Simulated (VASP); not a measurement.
# MnS (F-43m) in VASP: vibrations by perturbation theory with PBEsol

Aim: the vibrations by perturbation theory of MnS with PBEsol.

Everything below comes from runs of VASP 6.6.1. Logs are shortened: lines on timing, memory, paths and dates and some standing lists are left out, and cuts for length are marked.

## (1) The cell of the first run

It takes space group F-43m (No. 216, cubic). The conventional cell has a = 4.911 Å, b = 4.911 Å, c = 4.911 Å, α = 90.00°, β = 90.00°, γ = 90.00°. Mn (site symmetry -43m) has 4 S at 2.13 Å within 2.8 Å. Within 2.8 Å of S (site symmetry -43m) lie 4 Mn at 2.13 Å.

## (2) Vibrations by perturbation theory, PBEsol

File INCAR:

```
  PREC = Accurate
  ENCUT = 520
  EDIFF = 1E-8
  ISMEAR = 1
  SIGMA = 0.2
  LREAL = False
  LASPH = True
  NELM = 80
  ALGO = Normal
  ISIF = 2
  LWAVE = False
  LCHARG = False
  GGA = PS
  IBRION = 8
  NSW = 1
```

File KPOINTS:

```
regular mesh
0
Gamma
  16 16 16
```

File POSCAR:

```
MnS
1.0
    0.0000000000      2.4556801444      2.4556801444
    2.4556801444      0.0000000000      2.4556801444
    2.4556801444      2.4556801444      0.0000000000
Mn S
1 1
Direct
    0.0000000000      0.0000000000      0.0000000000
    0.2500000000      0.2500000000      0.2500000000
```

Potentials or basis: VASP PAW PBE potentials, release 64 (Mn_pv, S).

Launch:

```sh
$ cat potpaw_PBE.64/Mn_pv/POTCAR potpaw_PBE.64/S/POTCAR > POTCAR
$ mpirun -np 1 vasp_std > vasp.out
```

OUTCAR:

```text
PREC = Accurate
   ENCUT = 520
   EDIFF = 1E-8
   ISMEAR = 1
   LREAL = False
   LASPH = True
   NELM = 80
   ISIF = 2
   GGA = PS
   IBRION = 8
   NSW = 1

 ion  position               nearest neighbor table
   1  0.000  0.000  0.000-   2 2.13   2 2.13   2 2.13   2 2.13
   2  0.250  0.250  0.250-   1 2.13   1 2.13   1 2.13   1 2.13

  LATTYP: Found a face centered cubic cell.
 ALAT       =     4.9113602888

  Lattice vectors:

 A1 = (   0.0000000000,   2.4556801444,   2.4556801444)
 A2 = (   2.4556801444,   0.0000000000,   2.4556801444)
 A3 = (   2.4556801444,   2.4556801444,   0.0000000000)

Analysis of symmetry for initial positions (statically):
=====================================================================
 Subroutine PRICEL returns:
 Original cell was already a primitive cell.

 Routine SETGRP: Setting up the symmetry group for a
 face centered cubic supercell.

 Subroutine GETGRP returns: Found 24 space group operations
 (whereof 24 operations were pure point group operations)
 out of a pool of 48 trial point group operations.

The static configuration has the point symmetry T_d .

Analysis of symmetry for dynamics (positions and initial velocities):
=====================================================================
 Subroutine PRICEL returns:
 Original cell was already a primitive cell.

 Routine SETGRP: Setting up the symmetry group for a
 face centered cubic supercell.

 Subroutine GETGRP returns: Found 24 space group operations
 (whereof 24 operations were pure point group operations)
 out of a pool of 48 trial point group operations.

The dynamic configuration has the point symmetry T_d .

 Subroutine INISYM returns: Found 24 space group operations
 (whereof 24 operations are pure point group operations),
 and found     1 'primitive' translations

----------------------------------------------------------------------------------------

                                     Primitive cell

  volume of cell :      29.6173

  direct lattice vectors                    reciprocal lattice vectors
     0.000000000  2.455680144  2.455680144    -0.203609579  0.203609579  0.203609579
     2.455680144  0.000000000  2.455680144     0.203609579 -0.203609579  0.203609579
     2.455680144  2.455680144  0.000000000     0.203609579  0.203609579 -0.203609579

  length of vectors
     3.472856165  3.472856165  3.472856165     0.352662135  0.352662135  0.352662135

  position of ions in fractional coordinates (direct lattice)
     0.000000000  0.000000000  0.000000000
     0.250000000  0.250000000  0.250000000

  ion indices of the primitive-cell ions
   primitive index   ion index
                 1           1
                 2           2

----------------------------------------------------------------------------------------

 KPOINTS: regular mesh

Automatic generation of k-mesh.
 Grid dimensions read from file:
 generate k-points for:   16   16   16

 Generating k-lattice:

  Cartesian coordinates                     Fractional coordinates (reciprocal lattice)
    -0.012725599  0.012725599  0.012725599     0.062500000  0.000000000  0.000000000
     0.012725599 -0.012725599  0.012725599     0.000000000  0.062500000  0.000000000
     0.012725599  0.012725599 -0.012725599     0.000000000  0.000000000  0.062500000

  Length of vectors
     0.022041383  0.022041383  0.022041383

  Shift w.r.t. Gamma in fractional coordinates (k-lattice)
     0.000000000  0.000000000  0.000000000

 Subroutine IBZKPT returns following result:
[... 85 lines left out ...]
 NGX is ok and might be reduce to    28
   NGX = 13   NGY = 13   NGZ = 13

--------------------------------------- Ionic step        1  -------------------------------------------

 number of electron      18.9999991 magnetization

 Free energy of the ion-electron system (eV)
  ---------------------------------------------------
  ext. energy  EPLUGINS =         0.00000000
  ---------------------------------------------------
  free energy    TOTEN  =       -14.77205627 eV

  energy without entropy =      -14.76789177  energy(sigma->0) =      -14.77066810

 E-fermi :   7.5250     XC(G=0): -11.5345

 val. band max:        7.5195018840   @ k =  -0.3125   0.2500   0.0625
 cond. band min:       7.5263661913   @ k =  -0.3125   0.3125   0.0625
 fundamental gap:      0.0068643074
 Fermi energy:         7.5250426728

 k-point     1 :       0.0000    0.0000    0.0000
  band No.  band energies     occupation
      1     -39.9973      2.00000
      2     -39.9973      2.00000
      3     -39.9973      2.00000
      4      -7.8387      2.00000
      5       2.7815      2.00000
      6       2.7815      2.00000
      7       2.7815      2.00000
      8       6.7831      2.00000
      9       6.7831      2.00000
     10      11.3824     -0.00000
     11      11.3847     -0.00000
     12      11.3847     -0.00000
     13      11.3847     -0.00000
[... 354 lines left out ...]
  band No.  band energies     occupation
      1     -40.0001      2.00000
      2     -39.9982      2.00000
      3     -39.9976      2.00000
      4      -7.7247      2.00000
      5       2.5723      2.00000
      6       2.8096      2.00000
      7       2.8250      2.00000
      8       6.7083      2.00000
      9       6.7914      2.00000
     10      10.7009     -0.00000
     11      10.9743     -0.00000
     12      11.3450     -0.00000
     13      12.0837      0.00000

 [... further k-points ...]

------------------------ aborting loop because EDIFF is reached ----------------------------------------

  FORCE on cell =-STRESS in cart. coord.  units (eV):
  Direction    XX          YY          ZZ          XY          YZ          ZX
  --------------------------------------------------------------------------------------
  -------------------------------------------------------------------------------------
  Total        0.0279872      0.0279872      0.0279872     -0.0000000     -0.0000000      0.0000000
  in kB        1.5139948      1.5139948      1.5139948     -0.0000000     -0.0000000      0.0000000
  external PRESSURE =       1.5139948 kB  Pullay stress =       0.0000000 kB

 VOLUME and BASIS-vectors are now :
 -----------------------------------------------------------------------------
  energy-cutoff  :      520.00
  volume of cell :       29.62
      direct lattice vectors                 reciprocal lattice vectors
     0.000000000  2.455680144  2.455680144    -0.203609579  0.203609579  0.203609579
     2.455680144  0.000000000  2.455680144     0.203609579 -0.203609579  0.203609579
     2.455680144  2.455680144  0.000000000     0.203609579  0.203609579 -0.203609579

 POSITION                                       TOTAL-FORCE (eV/Angst)
 -----------------------------------------------------------------------------------
      0.00000      0.00000      0.00000         0.000000      0.000000      0.000000
      1.22784      1.22784      1.22784        -0.000000     -0.000000     -0.000000
 -----------------------------------------------------------------------------------
    total drift:                                0.000001      0.000001      0.000001

  FREE ENERGIE OF THE ION-ELECTRON SYSTEM (eV)
  ---------------------------------------------------
  free  energy   TOTEN  =       -14.7720562691 eV

  energy  without entropy=      -14.7678917657  energy(sigma->0) =      -14.77066810

[... ionic steps 2 to 3 ...]

--------------------------------------- Ionic step        4  -------------------------------------------

------------------------ aborting loop because EDIFF is reached ----------------------------------------

[... ionic steps 5 to 6 ...]

--------------------------------------- Ionic step        7  -------------------------------------------

 Free energy of the ion-electron system (eV)
  ---------------------------------------------------
  ---------------------------------------------------
  free energy    TOTEN  =        -0.10102946 eV

  energy without entropy =       -0.10102946

------------------------ aborting loop because EDIFF is reached ----------------------------------------

 INTERNAL STRAIN TENSOR  FOR ION    2  DIRECTION 1   (eV/Angst):
 -----------------------------------------------------------------------------
    -0.00885  0.00000  0.00000
     0.00000  0.00449-14.43427
     0.00000-14.43427  0.00449

 INTERNAL STRAIN TENSOR FOR ION    2 for displacements in x,y,z  (eV/Angst):
          X           Y           Z          XY          YZ          ZX
  --------------------------------------------------------------------------------
  x     0.00000    -0.00000    -0.00000     0.00000   -14.43427     0.00000
  y     0.00000    -0.00000     0.00000     0.00000     0.00000   -14.43427
  z    -0.00000    -0.00000     0.00000   -14.43427     0.00000     0.00000

 SECOND DERIVATIVES (NOT SYMMETRIZED)
 ------------------------------------
               1X          1Y          1Z          2X          2Y          2Z
  1X   -15.054322    0.000000    0.000000   15.054322    0.000000    0.000000
  1Y     0.000000  -15.054322    0.000000    0.000000   15.054322    0.000000
  1Z     0.000000    0.000000  -15.054322    0.000000    0.000000   15.054322
  2X    15.122890    0.000000    0.000000  -15.122890    0.000000    0.000000
  2Y     0.000000   15.122890    0.000000    0.000000  -15.122890    0.000000
  2Z     0.000000    0.000000   15.122890    0.000000    0.000000  -15.122890

 Eigenvectors and eigenvalues of the dynamical matrix
 ----------------------------------------------------

   1 f  =   13.499448 THz    84.819532 2PiTHz  450.293108 cm-1    55.829205 meV
             X         Y         Z           dx          dy          dz
      0.000000  0.000000  0.000000     0.606018    0.015251    0.003212
      1.227840  1.227840  1.227840    -0.795035   -0.020008   -0.004213
[... 21 lines left out ...]
   6 f/i=    0.014788 THz     0.092917 2PiTHz    0.493282 cm-1     0.061159 meV
             X         Y         Z           dx          dy          dz
      0.000000  0.000000  0.000000     0.159673   -0.774104   -0.088125
      1.227840  1.227840  1.227840     0.121711   -0.590064   -0.067173

--------------------------------------------------------------------------------------------------------

 ELASTIC MODULI CONTR FROM IONIC RELAXATION (kBar)
 Direction    XX          YY          ZZ          XY          YZ          ZX
 --------------------------------------------------------------------------------
 XX          -0.0000      0.0000      0.0000     -0.0000      0.0000     -0.0000
 YY           0.0000     -0.0000      0.0000     -0.0000     -0.0000     -0.0000
 ZZ           0.0000      0.0000     -0.0000      0.0000     -0.0000      0.0000
 XY          -0.0000     -0.0000      0.0000   -690.3146      0.0000      0.0000
 YZ           0.0000     -0.0000     -0.0000      0.0000   -690.3146      0.0000
 ZX          -0.0000     -0.0000      0.0000      0.0000      0.0000   -690.3146
 --------------------------------------------------------------------------------
```

It took 7.3 min on 1 thread of Intel Xeon 6975P-C (Granite Rapids), shared host; peak memory 0.6 GiB.

What came out:

| Property | Result |
| --- | --- |
| Highest phonon frequency at Γ, LO-TO splitting left out | 450 cm⁻¹ |

Phonon frequencies in cm⁻¹ (negative: imaginary):
```tsv
q point	frequencies
(0.000, 0.000, 0.000)	0 0 0 450 450 450
```

Caveat: the PAW data sets were made with another functional, which shifts forces and pressure a little; the run has no spin polarisation. Spin polarisation is off, so any magnetic state and its effect on volume and gap are missing.
